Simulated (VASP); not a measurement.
# BaPbO3 (Imma) in VASP: electric field gradients with LDA

Aim: the electric field gradients of BaPbO3 with LDA.

Program: VASP 6.6.1. These are calculated values, not measurements. Logs are shortened: lines on timing, memory, paths and dates and some standing lists are left out, and cuts for length are marked.

## 1. The cell of the first run

It takes space group Imma (No. 74, orthorhombic). The conventional cell has a = 5.955 Å, b = 8.421 Å, c = 6.052 Å, α = 90.00°, β = 90.00°, γ = 90.00°. Within 3.5 Å of Ba (site symmetry mm2) lie 12 O at 2.62 to 3.43 Å. Pb (site symmetry 2/m) has 6 O at 2.15 Å within 2.8 Å. Within 2.8 Å of O (site symmetry 2) lie 2 Pb at 2.15 Å and 2 Ba at 2.73 Å. Within 2.8 Å of O (site symmetry mm2) lie 2 Pb at 2.15 Å and 1 Ba at 2.62 Å.

## 2. Electric field gradients, LDA

Input file INCAR:

```
ALGO     = Normal         # electronic algorithm
EDIFF    = 1E-8           # SCF threshold, eV
ENCUT    = 520            # plane-wave cutoff, eV
ISIF     = 2              # what is computed and relaxed
ISMEAR   = -1             # smearing method
KPAR     = 4            
LASPH    = T              # aspherical terms in the spheres
LCHARG   = F              # write CHGCAR
LEFG     = T            
LREAL    = F              # projectors in reciprocal space
LWAVE    = F              # write WAVECAR
NBANDS   = 53             # bands
NELM     = 80             # most SCF steps
PREC     = Accurate       # precision mode
SIGMA    = 0.05           # smearing width, eV
```

Input file KPOINTS:

```
k-points
0
Gamma
  9 9 9
```

Input file POSCAR:

```
BaPbO3
1.0
   -2.9775222992      4.2106927712      3.0261844315
    2.9775222992     -4.2106927712      3.0261844315
    2.9775222992      4.2106927712     -3.0261844315
Ba Pb O
2 2 6
Direct
    0.2435832356      0.9935832356      0.2500000000
    0.7564167644      0.0064167644      0.7500000000
    0.5000000000      0.5000000000      0.0000000000
    0.0000000000      0.5000000000      0.5000000000
    0.2078730926      0.5000000000      0.2078730926
    0.7921269074      0.0000000000      0.2921269074
    0.7921269074      0.5000000000      0.7921269074
    0.2078730926      0.0000000000      0.7078730926
    0.6767103675      0.4267103675      0.2500000000
    0.3232896325      0.5732896325      0.7500000000
```

Potentials or basis: VASP PAW LDA potentials, release 64 (Ba_sv, Pb_d, O).

Launch:

```console
> cat potpaw_LDA.64/Ba_sv/POTCAR potpaw_LDA.64/Pb_d/POTCAR potpaw_LDA.64/O/POTCAR > POTCAR
> mpirun -np 4 vasp_std > vasp.out
```

OUTCAR:

```text
EDIFF = 1E-8
   ENCUT = 520
   ISIF = 2
   ISMEAR = -1
   LASPH = T
   LREAL = F
   NELM = 80
   PREC = Accurate

 ion  position               nearest neighbor table
   1  0.244  0.994  0.250-   9 2.62   7 2.73   5 2.73   8 2.73   6 2.73  10 3.02  10 3.02   6 3.27
                             5 3.27   8 3.27   7 3.27   4 3.65   4 3.65   3 3.65   3 3.65   4 3.65
   2  0.756  0.006  0.750-  10 2.62   5 2.73   7 2.73   8 2.73   6 2.73   9 3.02   9 3.02   7 3.27
                             6 3.27   8 3.27   5 3.27   3 3.65   3 3.65   4 3.65   4 3.65   4 3.65
   3  0.500  0.500  0.000-   9 2.15  10 2.15   7 2.15   5 2.15   6 2.15   8 2.15   2 3.65   1 3.65
                             2 3.65   1 3.65   1 3.65   2 3.65   1 3.72   2 3.72
   4  0.000  0.500  0.500-   9 2.15  10 2.15   8 2.15   5 2.15   7 2.15   6 2.15   2 3.65   2 3.65
                             1 3.65   1 3.65   1 3.65   2 3.65   2 3.72   1 3.72
   5  0.208  0.500  0.208-   3 2.15   4 2.15   2 2.73   1 2.73   2 3.27   1 3.27
   6  0.792  0.000  0.292-   4 2.15   3 2.15   1 2.73   2 2.73   2 3.27   1 3.27
   7  0.792  0.500  0.792-   3 2.15   4 2.15   1 2.73   2 2.73   2 3.27   1 3.27
   8  0.208  0.000  0.708-   3 2.15   4 2.15   1 2.73   2 2.73   2 3.27   1 3.27
   9  0.677  0.427  0.250-   3 2.15   4 2.15   1 2.62   2 3.02   2 3.02
  10  0.323  0.573  0.750-   3 2.15   4 2.15   2 2.62   1 3.02   1 3.02

  LATTYP: Found a body centered orthorhombic cell.
 ALAT       =     5.9550445984
 B/A-ratio  =     1.0163431630
 C/A-ratio  =     1.4141599451

  Lattice vectors:

 A1 = (   2.9775222992,  -4.2106927712,  -3.0261844315)
 A2 = (  -2.9775222992,  -4.2106927712,   3.0261844315)
 A3 = (  -2.9775222992,   4.2106927712,  -3.0261844315)

Analysis of symmetry for initial positions (statically):
=====================================================================
 Subroutine PRICEL returns:
 Original cell was already a primitive cell.

 Routine SETGRP: Setting up the symmetry group for a
 body centered orthorhombic supercell.

 Subroutine GETGRP returns: Found  8 space group operations
 (whereof  4 operations were pure point group operations)
 out of a pool of  8 trial point group operations.

The static configuration has the point symmetry C_2h.
 The point group associated with its full space group is D_2h.

Analysis of symmetry for dynamics (positions and initial velocities):
=====================================================================
 Subroutine PRICEL returns:
 Original cell was already a primitive cell.

 Routine SETGRP: Setting up the symmetry group for a
 body centered orthorhombic supercell.

 Subroutine GETGRP returns: Found  8 space group operations
 (whereof  4 operations were pure point group operations)
 out of a pool of  8 trial point group operations.

The dynamic configuration has the point symmetry C_2h.
 The point group associated with its full space group is D_2h.

 Subroutine INISYM returns: Found  8 space group operations
 (whereof  4 operations are pure point group operations),
 and found     1 'primitive' translations

----------------------------------------------------------------------------------------

                                     Primitive cell

  volume of cell :     151.7623

  direct lattice vectors                    reciprocal lattice vectors
    -2.977522299  4.210692771  3.026184431     0.000000000  0.118745306  0.165224563
     2.977522299 -4.210692771  3.026184431     0.167924855  0.000000000  0.165224563
     2.977522299  4.210692771 -3.026184431     0.167924855  0.118745306  0.000000000

  length of vectors
     5.979411749  5.979411749  5.979411749     0.203468926  0.235579951  0.205667704

  position of ions in fractional coordinates (direct lattice)
     0.243583236  0.993583236  0.250000000
     0.756416764  0.006416764  0.750000000
     0.500000000  0.500000000  0.000000000
     0.000000000  0.500000000  0.500000000
     0.207873093  0.500000000  0.207873093
     0.792126907  0.000000000  0.292126907
[... 105 lines left out ...]
   EFERMI_NEDOS =   21; number of points for ismear=-14 and -15
   IALGO  =     38    algorithm
   IMIX   =      4    mixing-type and parameters
     AMIX     =   0.40;   BMIX     =  1.00
     AMIX_MAG =   1.60;   BMIX_MAG =  1.00
  volume/ion in A,a.u.               =      15.18       102.41
  Fermi-wavevector in a.u.,A,eV,Ry     =   1.344147  2.540069 24.582052  1.806730
  Thomas-Fermi vector in A             =   2.472164
   LORBIT       =      0    0 simple, 1 ext, 2 COOP (PROOUT), +10 PAW based schemes
   GGA     = CA    functional components
   LHFCALC =     F    Hartree Fock is set to
   AEXX    =    0.0000 exact exchange contribution
   IVDW    =     0    specifies the selected vdW correction
   LEPSILON=     F    determine dielectric tensor
   LRPA    =     F    only Hartree local field effects (RPA)
 non-spin polarized calculation
  energy-cutoff  :      520.00
  volume of cell :      151.76
 maximum number of plane-waves:      4109
 NGX is ok and might be reduce to    48
   NGX = 23   NGY = 23   NGZ = 23

 number of electron      84.0000022 magnetization

 Free energy of the ion-electron system (eV)
  ---------------------------------------------------
  ext. energy  EPLUGINS =         0.00000000
  ---------------------------------------------------
  free energy    TOTEN  =       -65.16343512 eV

  energy without entropy =      -65.16295453  energy(sigma->0) =      -65.16319482

 E-fermi :   3.6446     XC(G=0): -11.2608

 val. band max:        3.4032797025   @ k =   0.0000   0.0000   0.0000
 cond. band min:       3.7265179831   @ k =   0.0000   0.0000   0.0000
 fundamental gap:      0.3232382805
 Fermi energy:         3.6446495789

 k-point     1 :       0.0000    0.0000    0.0000
  band No.  band energies     occupation
      1     -21.2559      2.00000
      2     -21.1024      2.00000
      3     -14.1135      2.00000
      4     -14.0787      2.00000
      5     -13.7335      2.00000
      6     -12.6546      2.00000
[... 1333 lines left out ...]
     52      11.6193      0.00000
     53      11.6329      0.00000

 [... further k-points ...]

------------------------ aborting loop because EDIFF is reached ----------------------------------------

  FORCE on cell =-STRESS in cart. coord.  units (eV):
  Direction    XX          YY          ZZ          XY          YZ          ZX
  --------------------------------------------------------------------------------------
  -------------------------------------------------------------------------------------
  Total        1.1505578      1.1808554      1.5237989      0.0000000      0.0000000      0.0000000
  in kB       12.1466096     12.4664651     16.0869711      0.0000000      0.0000000      0.0000000
  external PRESSURE =      13.5666819 kB  Pullay stress =       0.0000000 kB

 VOLUME and BASIS-vectors are now :
 -----------------------------------------------------------------------------
  energy-cutoff  :      520.00
  volume of cell :      151.76
      direct lattice vectors                 reciprocal lattice vectors
    -2.977522299  4.210692771  3.026184431     0.000000000  0.118745306  0.165224563
     2.977522299 -4.210692771  3.026184431     0.167924855  0.000000000  0.165224563
     2.977522299  4.210692771 -3.026184431     0.167924855  0.118745306  0.000000000

 POSITION                                       TOTAL-FORCE (eV/Angst)
 -----------------------------------------------------------------------------------
      2.97752     -2.10535      2.98735         0.000000      0.000000      0.020628
      0.00000      6.31604      0.03884        -0.000000      0.000000     -0.020628
      0.00000      0.00000      3.02618        -0.000000      0.000000      0.000000
      2.97752      0.00000      0.00000        -0.000000      0.000000     -0.000000
      1.48876     -0.35477      1.51309         0.000000      0.068649      0.000000
     -1.48876      4.56546      1.51309        -0.000000     -0.068649     -0.000000
      1.48876      4.56546      1.51309        -0.000000     -0.068649     -0.000000
      1.48876      3.85593     -1.51309         0.000000      0.068649      0.000000
     -0.00000      2.10535      2.58261         0.000000      0.000000      0.086869
      2.97752      2.10535      0.44358        -0.000000      0.000000     -0.086869
 -----------------------------------------------------------------------------------
    total drift:                                0.000000     -0.000000     -0.000000

  FREE ENERGIE OF THE ION-ELECTRON SYSTEM (eV)
  ---------------------------------------------------
  free  energy   TOTEN  =       -65.1634351190 eV

  energy  without entropy=      -65.1629545301  energy(sigma->0) =      -65.16319482

 Electric field gradients (V/A^2)
---------------------------------------------------------------------
 ion       V_xx      V_yy      V_zz      V_xy      V_xz      V_yz
---------------------------------------------------------------------
   1      11.469    59.075   -70.544    -0.001    -0.001    -0.001
   2      11.469    59.075   -70.544    -0.001    -0.001    -0.001
   3      19.599    -4.222   -15.377    -0.001    -0.001   -13.613
   4      19.599    -4.222   -15.377    -0.001    -0.001    13.610
   5      19.768   -53.351    33.583     0.003   -93.820     0.003
   6      19.768   -53.351    33.583     0.003    93.827     0.003
   7      19.768   -53.351    33.583     0.003   -93.820     0.003
   8      19.768   -53.351    33.583     0.003    93.827     0.003
   9     -64.751   119.019   -54.268     0.003     0.003     0.003
  10     -64.751   119.019   -54.268     0.003     0.003     0.003
---------------------------------------------------------------------

 Electric field gradients after diagonalization (V/A^2)
 (convention: |V_zz| > |V_xx| > |V_yy|)
----------------------------------------------------------------------
 ion       V_xx      V_yy      V_zz     asymmetry (V_yy - V_xx)/ V_zz
----------------------------------------------------------------------
   1      59.075    11.469   -70.544       0.675
   2      59.075    11.469   -70.544       0.675
   3      19.599     4.911   -24.510       0.599
   4      19.599     4.909   -24.508       0.599
   5     -67.399   -53.351   120.750       0.116
   6     -67.406   -53.351   120.757       0.116
   7     -67.399   -53.351   120.750       0.116
   8     -67.406   -53.351   120.757       0.116
   9     -64.751   -54.268   119.019       0.088
  10     -64.751   -54.268   119.019       0.088
----------------------------------------------------------------------

           NMR quadrupolar parameters

 Cq : quadrupolar parameter    Cq=e*Q*V_zz/h
 eta: asymmetry parameters     (V_yy - V_xx)/ V_zz
 Q  : nuclear electric quadrupole moment in mb (millibarn)
----------------------------------------------------------------------
 ion       Cq(MHz)       eta       Q (mb)
----------------------------------------------------------------------
   1      -0.171       0.675       1.000
   2      -0.171       0.675       1.000
   3      -0.059       0.599       1.000
   4      -0.059       0.599       1.000
   5       0.292       0.116       1.000
   6       0.292       0.116       1.000
   7       0.292       0.116       1.000
   8       0.292       0.116       1.000
   9       0.288       0.088       1.000
  10       0.288       0.088       1.000
----------------------------------------------------------------------
```

Wall time 5.6 min (4 MPI ranks of Intel Xeon Platinum 8375C at 2.90GHz (Ice Lake), shared host); peak memory 0.84 GiB.

Results:

```yaml
Free_energy: -65.1634 eV
Pressure: 1.4 GPa
Largest_force: 0.087 eV/Å
Band_gap_on_the_k_mesh: 0.32 eV
Largest_electric_field_gradient_by_atom: Ba -70.5; Pb -24.5; O +120.8, +119.0 (each value once) V/Å²
```

Forces in eV/Å, atoms in the order of the input:
```
Ba   0.000  0.000  0.021
Ba   0.000  0.000 -0.021
Pb   0.000  0.000  0.000
Pb   0.000  0.000  0.000
O    0.000  0.069  0.000
O    0.000 -0.069  0.000
O    0.000 -0.069  0.000
O    0.000  0.069  0.000
O    0.000  0.000  0.087
O    0.000  0.000 -0.087
```

Electric field gradients, principal values (V/Å²):
```tsv
atom	least	middle	greatest (by size)
1 Ba	11.469	59.075	-70.544
2 Ba	11.469	59.075	-70.544
3 Pb	4.911	19.599	-24.510
4 Pb	4.909	19.599	-24.508
5 O	-53.351	-67.399	120.750
6 O	-53.351	-67.406	120.757
7 O	-53.351	-67.399	120.750
8 O	-53.351	-67.406	120.757
9 O	-54.268	-64.751	119.019
10 O	-54.268	-64.751	119.019
```

Caveat: without QUAD_EFG the Cq values of the log hold for a quadrupole moment of 1 mb, not for the nuclei; spin-orbit coupling is left out, which moves the levels of the heavy elements.
